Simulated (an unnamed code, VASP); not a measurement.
**Ge (Germanium): VASP beside the unnamed code**

Aim: how closely do two programs agree when they are given the same cell, functional and k mesh? Of the first pair: The structure shown is the end of the unnamed-code relaxation below.

Program: the unnamed code. Level of theory: plane waves, with VASP 6.6.1 beside it; PBEsol. Results are calculated unless marked as measured.

**1. Starting point**

Symmetry: I4_1/amd, No. 141, tetragonal system. The conventional cell has a = 3.893 Å, b = 3.893 Å, c = 5.804 Å, α = 90.00°, β = 90.00°, γ = 90.00°. Nearest to Ge lie 4 Ge at 2.43 Å.

Coordinates:

```cif
data_structure
_symmetry_space_group_name_H-M 'I4_1/amd:1'
_symmetry_Int_Tables_number 141
_cell_length_a 3.8929
_cell_length_b 3.8929
_cell_length_c 5.8045
_cell_angle_alpha 90.000
_cell_angle_beta 90.000
_cell_angle_gamma 90.000
_cell_volume 87.97
loop_
_atom_site_label
_atom_site_type_symbol
_atom_site_symmetry_multiplicity
_atom_site_Wyckoff_symbol
_atom_site_fract_x
_atom_site_fract_y
_atom_site_fract_z
_atom_site_occupancy
Ge1 Ge 4 b 0.50000 0.50000 0.00000 1
```

**2. The unnamed code: relaxation, PBEsol**

The unnamed code runs on its PAW soft_1 files.

This run makes the geometry at which the two programs are then compared.

input.yaml

```yaml
crystal:
  lattice:
    - [0.0, 2.7527270853, 2.8807544061]
    - [2.7527270853, 0.0, 2.8807544061]
    - [2.7527270853, 2.7527270853, 0.0]
  atoms:
    - { symbol: Ge, position: [0.5, 0.5, 0.5] }
    - { symbol: Ge, position: [0.75, 0.75, 0.75] }
  conventional_axes: [[-1, 1, 1], [1, -1, 1], [1, 1, -1]]
kpoints:
  mp_grid: { grid: [16, 16, 16] }
hamiltonian:
  xc: pbesol
  pseudopotentials: { kind: paw, paw: { folder: soft_1 }, xc_functional: pbe }
scf:
  occupations: { method: methfessel_paxton, width: 0.2 }
output:
  forces: true
  stress: true
  eigenvalues: true
relax:
  adjacent_minimum: "off"
  f_tol: 0.001
  max_steps: 60
  cell: { stress_tol: 0.01, fix: [a, b, gamma] }
```

The run is started by

```
> dft run input.yaml --threads 4 --pin off --max-ram 10240MiB --backend cpu --events-out ev --progress --plain --runs-dir out
```

Numbers of over 12 decimals in the logs are rounded to 6 here.

The log of the run:

```text
Engine: dft, aarch64-unknown-linux-gnu
Pseudopotentials: kind: paw
Pseudopotential: Ge, paw, valence charge 14, recommended cutoff 420 eV (normal), soft_1/Ge.paw
Functional definition: PBEsol
  exchange = pbesol_x
  correlation = pbesol_c
Crystal: 2 atoms, lattice volume = 43.658 Å³
Basis set: ecut = 420 eV, 885 PW (Γ), exchange–correlation on 54×54×54 points (8 copies of the dense FFT grid, shifted against one another)
Bands: 18, of which v1, the nominal top of the filled ones, is band 14 counted from 1 (13 counted from 0)
Symmetry: 16 space group operations
Space group: I41/amd (ITA 141), of the structure as read, at distance tolerance 3.5e-5 Å
k-points: 349 of 4096
Non-local potential: Ge, projectors of the file, l = 0: 2, l = 1: 2, l = 2: 3, l = 3: 1
PAW form: soft (Blöchl's): semilocal exchange-correlation on the pseudo side does not see the compensation charge
PAW frozen core: Ge, regenerated for the run's functional, and the local potential with it (the file was generated under x = pbe(κ = 0.804, μ = 0.219515), c = pbe(β = 0.066725))
PAW one-centre angular grid: Ge, 590 points (default); XC on 64 Gauss nodes
Initial density: superposition of atomic densities (chi_scale 0.1, normalization cell)
Initial wavefunctions: pseudopotential atomic-orbital guess
Functional: x = pbesol(κ = 0.804, μ = 0.123457), c = pbesol(β = 0.046)
SCF iter   1: F=—  HF=-8507.047418 eV  |F-HF|=—  |Δ(HF+E_count)|=         —  Δρ=3.70e-2  dr2=4.75e-1  ethr=3.10e-3  ⟨swp⟩=5.1  Hψ=28758  notcnv=0
preconditioner: auto → Kerker (q_TF=auto, 2.534 Å⁻¹)  [metal: Δε(μ)=0.121 eV  Ē_g=23.444 eV  σ=0.200 eV  W_gap=0.48  n_scr=14 (ndim 8)  ℏωp=29.7 eV  f_vac=0.000  D(μ)=0.02/eV (n_scr^D=0)]
SCF iter   2: F=—  HF=-8507.019424 eV  |F-HF|=—  |Δ(HF+E_count)|=   2.80e-2  S|Δr|=    0.00e0  Δρ=2.41e-2  dr2=2.36e-1  ethr=1.70e-3  ⟨swp⟩=1.0  Hψ=9074  notcnv=0
preconditioner: auto → none  [insulator: Δε(μ)=0.130 eV  Ē_g=23.602 eV  σ=0.200 eV  W_gap=0.51  n_scr=14 (ndim 8)  ℏωp=29.7 eV  f_vac=0.000  D(μ)=0.02/eV (n_scr^D=0)  ε∞_Penn≈2.6]
SCF iter   3: F=—  HF=-8506.972683 eV  |F-HF|=—  |Δ(HF+E_count)|=   4.67e-2  S|Δr|=    0.00e0  Δρ=3.30e-3  dr2=2.98e-3  ethr=8.43e-4  ⟨swp⟩=2.0  Hψ=9025  notcnv=0
SCF iter   4: F=—  HF=-8506.971427 eV  |F-HF|=—  |Δ(HF+E_count)|=   1.26e-3  S|Δr|=    0.00e0  Δρ=1.09e-3  dr2=3.78e-4  ethr=1.06e-5  ⟨swp⟩=2.0  Hψ=11177  notcnv=0
SCF iter   5: F=—  HF=-8506.971511 eV  |F-HF|=—  |Δ(HF+E_count)|=   8.46e-5  S|Δr|=    0.00e0  Δρ=2.66e-4  dr2=3.99e-5  ethr=1.35e-6  ⟨swp⟩=2.0  Hψ=11171  notcnv=0
SCF iter   6: F=—  HF=-8506.971543 eV  |F-HF|=—  |Δ(HF+E_count)|=   3.19e-5  S|Δr|=    0.00e0  Δρ=4.44e-5  dr2=1.36e-6  ethr=1.43e-7  ⟨swp⟩=2.0  Hψ=11187  notcnv=0
SCF iter   7: F=-8506.971544 eV  HF=-8506.971544 eV  |F-HF|=4.08e-9  |Δ(HF+E_count)|=   1.22e-6  S|Δr|=    0.00e0  Δρ=4.15e-6  dr2=1.08e-8  ethr=3.57e-10  ⟨swp⟩=3.5  Hψ=27860  notcnv=0
SCF 1 converged in 7 iterations: F = -8506.971544 eV  dr2 = 1.08e-8
  greatest PAW one-centre occupation: 0.998 electrons in one spin orbital (limit 2), on the Ge atom at site 1 (counted from 0), in its partial waves of l = 2
relax step   1: F+E_penalty+E_count = -8506.97154427 eV  Δ(F+E_penalty+E_count) = +0.000e0 eV  max|allowed force component| = 0.000e0 eV/Å  Δτ_max = 0.0000 Å  P = +3.441 GPa  Ω = 43.658 Å³  fix = [a, b, gamma]  reactions: a +4.653, b +4.653 GPa  (7 SCF iters, dr2 threshold 1.00e-7 eV, accepted)
[...]
relax step   2: F+E_penalty+E_count = -8506.97250685 eV  Δ(F+E_penalty+E_count) = -9.626e-4 eV  max|allowed force component| = 6.245e-17 eV/Å  Δτ_max = 0.0000 Å  P = +2.891 GPa  Ω = 43.952 Å³  energy of the carried Pulay correction = -5.537e-5 eV  fix = [a, b, gamma]  reactions: a +4.287, b +4.287 GPa  (5 SCF iters, dr2 threshold 2.00e-7 eV, accepted)
[...]
relax step   3: F+E_penalty+E_count = -8506.97251089 eV  Δ(F+E_penalty+E_count) = -4.038e-6 eV  max|allowed force component| = 1.249e-16 eV/Å  Δτ_max = 0.0000 Å  P = +2.833 GPa  Ω = 43.983 Å³  energy of the carried Pulay correction = -6.132e-5 eV  fix = [a, b, gamma]  reactions: a +4.249, b +4.249 GPa  (4 SCF iters, dr2 threshold 2.44e-8 eV, accepted)
[...]
relax step   4: F+E_penalty+E_count = -8506.97257272 eV  Δ(F+E_penalty+E_count) = -6.183e-5 eV  max|allowed force component| = 1.041e-16 eV/Å  Δτ_max = 0.0000 Å  P = +2.834 GPa  Ω = 43.983 Å³  fix = [a, b, gamma]  reactions: a +4.249, b +4.249 GPa  stress off target by 3.69e-3 GPa on what of the cell is left free  SCF on the basis re-selected at this cell (its energy is not comparable with the rows above)  (7 SCF iters)
basis re-selected at this cell: Δ(F+E_penalty+E_count) = -6.183e-5 eV, ΔP = +0.001 GPa vs the last step (what re-selecting the basis moved, of the pressure what is left beyond the Pulay correction that the steps carried, after the strain that the cell walked since its last selection, with what the two solves' SCF thresholds leave and, on support functions, any second-order correction that the steps lacked; it is no m [...]
SCF converged after 7 iterations
Stability not checked: this state was not tested for a lower state beside it, because cold or Methfessel-Paxton smearing, or corrected tetrahedra, fill the levels in a way that the test cannot read (fill_not_monotonic; see scf.lower_state_search)
Free energy (F): -8506.972573 eV
Harris-Foulkes:  -8506.972573 eV  (|F-HF|=3.64e-12)
Internal energy: -8506.972789 eV  (E = F + TS)
E sigma→0 (E₀):  -8506.972627 eV
Entropy (-TS):   0.000217 eV (0.108 meV/atom)
Fermi energy:    8.925613 eV
Step filling:    the computed levels leave a gap of 0.0014 eV = 0.0 smearing widths at the electron count; against every level under it full and every level over it empty, smearing changes F+E_penalty+E_count by +0.014 meV and its σ→0 estimate by -0.040 meV
--- Per-component energies (eV) ---
  E_band       = -294.225630
  E_kinetic    = 186.690199
  E_local      = -4459.785876  (includes V_loc(G=0)·N_el)
  E_nonlocal   = 439.161168
  E_hartree    = 2127.213722
  E_xc         = -142.667972
  E_vxc        = -130.957722  (∫ρ·V_xc dr)
  E_paw        = -3945.019747  (= ΣΔE_a)
  E_vpaw       = -583.760885  (= ΣTr[D̂ρ^β])
  E_aug_tail   = 0.000034  (compensation charges beyond the density's cutoff)
  E_ewald      = -2714.400193
  E_core_change = 1.835876  (= ΣΔE_core)
  E_smearing   = 0.000217  (= −TS)
  E_closure    = 0.000000  (closes the sum)
  Σ components = -8506.972573   (vs F -8506.972573, Δ=0.00e0)
--- Forces (eV/Å), atoms counted from 1 ---
  atom   1  Ge    -0.00000000     0.00000000     0.00000000
  atom   2  Ge     0.00000000    -0.00000000    -0.00000000
  max |Σ_I F_I| component: 1.39e-17 eV/Å
--- Stress (GPa, compression-positive) ---
        4.248804       0.000000      -0.000000
        0.000000       4.248804      -0.000000
       -0.000000      -0.000000       0.003691
  P = ⅓ Tr σ = 2.8338 GPa (28.338 kbar)
--- Band table (eV; the first three rows and the last of 349) ---
  k-point 0: bands = [... 10 lower, -4.2136, 8.5053, 8.9483, 8.9483, 9.0211, 11.2691, 11.2691, 11.5186]
  k-point 1: bands = [... 10 lower, -4.1643, 7.6936, 8.5650, 8.8489, 9.7571, 11.4097, 11.4174, 11.7169]
  k-point 2: bands = [... 10 lower, -4.0174, 6.4493, 8.2947, 8.6141, 9.9136, 11.7521, 11.8078, 12.4063]
  k-point 348: bands = [... 10 lower, -0.3898, -0.3898, 5.8755, 5.8755, 9.7206, 9.7206, 18.4760, 18.4760]
--- Relaxed structure (3 steps of the walk, 3 accepted, 1 SCFs on fresh bases) ---
  F+E_penalty+E_count = -8506.97257272 eV   max|allowed force component| = 1.041e-16 eV/Å   (the final SCF, on the basis selected at the relaxed cell)
  cell:  # Å, volume = 43.9834 Å³
    - [0.0, 2.7527270853, 2.902238]
    - [2.7527270853, 0, 2.902238]
    - [2.7527270853, 2.7527270853, 0]
  atoms:
    - { symbol: Ge, position: [0.5, 0.5, 0.5] }
    - { symbol: Ge, position: [0.75, 0.75, 0.75] }
```

Wall time 16 s (4 threads of Arm Neoverse V1, shared host); peak memory 0.53 GiB.

**3. VASP: single point, PBEsol, cell relaxed in part, pair 1**

The same cell, functional, mesh and smearing now go to VASP, with its own data sets.

Lines of VASP's logs that name or quote its potential files are left out.

INCAR

```
SYSTEM = Ge
PREC = Accurate
ENCUT = 500
EDIFF = 1E-06
NELM = 120
ISMEAR = 1
SIGMA = 0.2
LREAL = .FALSE.
ALGO = Normal
GGA = PS
NBANDS = 20
LORBIT = 11
LWAVE = .FALSE.
LCHARG = .FALSE.
ISIF = 2
LASPH = .TRUE.
GGA_COMPAT = .FALSE.
KPAR = 2
```

POSCAR

```
Ge
1.0
    0.0000000000      2.7527270853      2.9022376719
    2.7527270853      0.0000000000      2.9022376719
    2.7527270853      2.7527270853      0.0000000000
Ge
2
Direct
    0.5000000000      0.5000000000      0.5000000000
    0.7500000000      0.7500000000      0.7500000000
```

KPOINTS

```
Automatic mesh
0
Gamma
16 16 16
0 0 0
```

Potentials, in the order of the species: Ge_d (PBE family, release 64).

The run is started by

```
> mpirun -np 2 vasp_std
```

The log of the run:

```text
[banner, memory and clock lines left out]
running    2 mpi-ranks, on    1 nodes
 distrk:  each k-point on    1 cores,    2 groups
 distr:  one band on    1 cores,    1 groups

 POSCAR found type information on POSCAR Ge
 POSCAR found :  1 types and       2 ions
|                                                                             |
|               ----> ADVICE to this user running VASP <----                  |
|                                                                             |
|     You enforced a specific xc type in the INCAR file but a different       |
|     [... a line on the potential file left out ...]
|     I HOPE YOU KNOW WHAT YOU ARE DOING!                                     |
|                                                                             |

 LDA part: xc-table for (Slater+PW92), standard interpolation
 POSCAR, INCAR and KPOINTS ok, starting setup
 FFT: planning ... GRIDC
 FFT: planning ... GRID_SOFT
 FFT: planning ... GRID
 WAVECAR not read
 entering main loop
       N       E                     dE             d eps       ncg     rms          rms(c)
DAV:   1     0.181860549328E+03    0.18186E+03   -0.14598E+04 15100   0.377E+03
DAV:   2     0.153530814426E+02   -0.16651E+03   -0.16178E+03 13992   0.584E+02
DAV:   3    -0.920857211258E+01   -0.24562E+02   -0.24391E+02 15800   0.144E+02
DAV:   4    -0.999185219289E+01   -0.78328E+00   -0.78273E+00 15840   0.302E+01
DAV:   5    -0.100045351857E+02   -0.12683E-01   -0.12683E-01 15636   0.418E+00    0.338E+00
DAV:   6    -0.989216220310E+01    0.11237E+00   -0.39260E-02 18112   0.238E+00    0.192E+00
DAV:   7    -0.983890897517E+01    0.53253E-01   -0.66599E-02 14576   0.257E+00    0.157E-01
DAV:   8    -0.983996289864E+01   -0.10539E-02   -0.72090E-03 16008   0.121E+00    0.525E-02
DAV:   9    -0.984006815062E+01   -0.10525E-03   -0.22326E-04 15588   0.203E-01    0.951E-03
DAV:  10    -0.984007706649E+01   -0.89159E-05   -0.15551E-05 18748   0.378E-02    0.524E-03
DAV:  11    -0.984007820950E+01   -0.11430E-05   -0.34225E-06 15732   0.278E-02    0.130E-03
DAV:  12    -0.984007784173E+01    0.36777E-06   -0.54191E-07  8592   0.158E-02
   1 F= -.98400778E+01 E0= -.98401511E+01  d E =0.219843E-03
```

From OUTCAR (step 3):

```text
ion  position               nearest neighbor table
   1  0.500  0.500  0.500-   2 2.43   2 2.43   2 2.43   2 2.43
   2  0.750  0.750  0.750-   1 2.43   1 2.43   1 2.43   1 2.43

  LATTYP: Found a body centered tetragonal cell.
 ALAT       =     3.8929439775
 C/A-ratio  =     1.4910246275

 Subroutine GETGRP returns: Found 16 space group operations
 (whereof  8 operations were pure point group operations)

The static configuration has the point symmetry D_2d.
 The point group associated with its full space group is D_4h.

 Found    349 irreducible k-points:

   k-points           NKPTS =    349   k-points in BZ     NKDIM =    349   number of bands    NBANDS=     20

   dimension x,y,z NGX =    30 NGY =   30 NGZ =   28
   dimension x,y,z NGXF=    60 NGYF=   60 NGZF=   56

   ENCUT  =  500.0 eV  36.75 Ry    6.06 a.u.   7.29  7.29  7.10*2*pi/ulx,y,z

   NELECT =      28.0000    total number of electrons

 k-points in reciprocal lattice and weights: Automatic mesh
   0.00000000  0.00000000  0.00000000       0.000
   0.06250000  0.00000000  0.00000000       0.002
   0.12500000  0.00000000  0.00000000       0.002
   0.18750000 -0.00000000  0.00000000       0.002
   0.25000000  0.00000000  0.00000000       0.002
   0.31250000  0.00000000  0.00000000       0.002
   0.37500000 -0.00000000  0.00000000       0.002
   0.43750000  0.00000000  0.00000000       0.002
   0.50000000  0.00000000  0.00000000       0.001
[...]
-0.31250000  0.18750000  0.50000000       0.001
  -0.25000000  0.25000000  0.50000000       0.000

 average (electrostatic) potential at core
       1 -73.9073       2 -73.9073

 E-fermi :   5.2775

 k-point     1 :       0.0000    0.0000    0.0000
  band No.  band energies     occupation
    ...
     10     -19.3690      2.00000
     11      -7.8694      2.00000
     12       4.8537      2.01068
     13       5.2971      0.83462
     14       5.2971      0.83460
     15       5.3801      0.24553
     16       7.6240     -0.00000
     17       7.6240     -0.00000
     18       7.8744     -0.00000
     19      11.4473      0.00000
    ...

 k-point     2 :       0.0625    0.0000    0.0000
  band No.  band energies     occupation
    ...
     10     -19.3675      2.00000
     11      -7.8201      2.00000
     12       4.0451      2.00000
     13       4.9138      2.02748
     14       5.1976      1.62025
     15       6.1128     -0.00000
     16       7.7647     -0.00000
     17       7.7721     -0.00000
     18       8.0725     -0.00000
     19      11.7274      0.00000
    ...

 k-point     3 :       0.1250    0.0000    0.0000
  band No.  band energies     occupation
    ...
     10     -19.3640      2.00000
     11      -7.6731      2.00000
     12       2.8000      2.00000
     13       4.6432      2.00007
     14       4.9628      2.04858
     15       6.2692     -0.00000
     16       8.1074     -0.00000
     17       8.1632     -0.00000
     18       8.7614     -0.00000
     19      12.4161      0.00000
    ...

  Total        1.1210027      1.1210027     -0.0466316      0.0000000      0.0000000     -0.0000000
  in kB       40.8345671     40.8345671     -1.6986399      0.0000000      0.0000000     -0.0000000
  external PRESSURE =      26.6568314 kB  Pullay stress =       0.0000000 kB

  energy-cutoff  :      500.00
  volume of cell :       43.98
      direct lattice vectors                 reciprocal lattice vectors
     0.000000000  2.752727085  2.902237672    -0.181638057  0.181638057  0.172280859
     2.752727085  0.000000000  2.902237672     0.181638057 -0.181638057  0.172280859
     2.752727085  2.752727085  0.000000000     0.181638057  0.181638057 -0.172280859

 POSITION                                       TOTAL-FORCE (eV/Angst)
 -----------------------------------------------------------------------------------
      2.75273      2.75273      2.90224        -0.000000     -0.000000     -0.000000
      4.12909      4.12909      4.35336         0.000000      0.000000      0.000000
 -----------------------------------------------------------------------------------
    total drift:                                0.000000     -0.000000      0.000000

  FREE ENERGIE OF THE ION-ELECTRON SYSTEM (eV)
  ---------------------------------------------------
  free  energy   TOTEN  =        -9.8400778417 eV

  energy  without entropy=       -9.8402976850  energy(sigma->0) =       -9.84015112

 total charge
# of ion       s       p       d       tot
------------------------------------------
    1        1.127   1.286  10.029  12.442
    2        1.127   1.286  10.029  12.442
--------------------------------------------------
tot          2.255   2.573  20.058  24.885

[... 3 further parts left out ...]
```

The run ends at a pressure of 2.67 GPa.

**4. Comparison**

Known differences besides the potentials themselves: the cutoff is 420 eV in the unnamed code and 500 eV in VASP; the unnamed code makes its cores anew for this functional, VASP keeps those of its PBE data sets; the unnamed code's pressure holds a Pulay correction, VASP's none. Total energies have different zeros and are not compared.

Compared:

```csv
quantity,unnamed code,VASP,difference
pressure (GPa),2.83,2.67,+0.17
```

**5. The unnamed code: relaxation, PBEsol**

The two programs are compared at the cell with which this relaxation starts, whose forces are those of its first step. The cell compared in this pair holds 42.64 Å³, against 43.98 Å³ for the pair before.

The structure compared here is the start of the unnamed-code relaxation; VASP solves that cell, so the two are compared at the walk's first step.

input.yaml, the sections that differ from step 2:

```yaml
crystal:
  lattice:
    - [0.0989869435, 2.823335399, 2.823335399]
    - [2.823335399, 0.0989869435, 2.823335399]
    - [2.823335399, 2.823335399, 0.0989869435]
  atoms:
    - { symbol: Ge, position: [0.5019719637, 0.5019719637, 0.5019719637] }
    - { symbol: Ge, position: [0.7480280363, 0.7480280363, 0.7480280363] }
  conventional_axes: [[-1, 1, 0], [0, -1, 1], [1, 1, 1]]
# kpoints, hamiltonian, scf, output, relax: as in step 2
```

The run is started by

```
> dft run input.yaml --threads 4 --pin off --max-ram 10240MiB --backend cpu --events-out ev --progress --plain --runs-dir out
```

The log of the run:

```text
[...]
Crystal: 2 atoms, lattice volume = 42.645 Å³
Basis set: ecut = 420 eV, 851 PW (Γ), exchange–correlation on 54×54×54 points (8 copies of the dense FFT grid, shifted against one another)
Bands: 18, of which v1, the nominal top of the filled ones, is band 14 counted from 1 (13 counted from 0)
Symmetry: 12 space group operations
[...]
k-points: 417 of 4096
[...]
k-point 416: bands = [... 10 lower, -2.0948, 1.1637, 8.0146, 8.0146, 10.1064, 13.1751, 13.1751, 16.5153]
--- Relaxed structure (3 steps of the walk, 3 accepted, 1 SCFs on fresh bases) ---
[...]
cell:  # Å, volume = 42.8391 Å³
    - [0.107720, 2.832068, 2.832068]
    - [2.832068, 0.107720, 2.832068]
    - [2.832068, 2.832068, 0.107720]
  atoms:
    - { symbol: Ge, position: [0.502709, 0.502709, 0.502709] }
    - { symbol: Ge, position: [0.747291, 0.747291, 0.747291] }
[key lines of the parts left out:]
SCF converged after 7 iterations
Free energy (F): -8506.924526 eV
Fermi energy:    9.302091 eV
P = ⅓ Tr σ = 5.1838 GPa (51.838 kbar)
```

It took 20 s on 4 threads of Arm Neoverse V1, shared host; peak memory 0.57 GiB.

(Continued in part 2 of 2.)

[Lines on the potential files, build, host, timing and source positions are cut from VASP's logs without a mark.]

[Logs are printed without paths, hosts, clocks, repeated set-up lines and the standing remarks that a program may print on its own settings, such as how far it seeks lower states.]

[Hosts, paths, dates, database ids (printed as entryN), source tags and the programs' standing remarks are cut or masked in the printed files.]

[VASP runs that did not converge can be left out without a line of their own.]
